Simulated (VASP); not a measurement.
Energy against volume of EuO (rock salt). Method: r2SCAN meta-GGA, VASP's PBE PAW potentials (set 64) (plane waves; VASP).

The 4f electrons are frozen in the core of the lanthanide potential, so 4f levels, which can set the real gap, and their magnetism are missing.

| V (Å³/atom) | E (eV/atom) |
|---|---|
| 14.125 | -20.08892 |
| 14.576 | -20.10775 |
| 15.027 | -20.11399 |
| 15.478 | -20.10946 |
| 15.929 | -20.09583 |

Task: Fit a third-order Birch-Murnaghan equation of state.

Result: 
```
Item                                            Result
---------------------------------------  -------------
volume per atom                          15.05 Å³/atom
bulk modulus                                   126 GPa
pressure derivative of the bulk modulus           4.41
lattice constant a                             4.938 Å
```

Measured: a 5.127 Å at 10 K (computed value off by -3.7 %), as given by Steeneken et al., (2012), arXiv:1203.6771. The calculation is for a static lattice, while the measured a holds thermal and zero-point effects, which are part of the difference.

The compound is EuO in the rock salt structure. It was relaxed first, which changed the volume by -11 %.
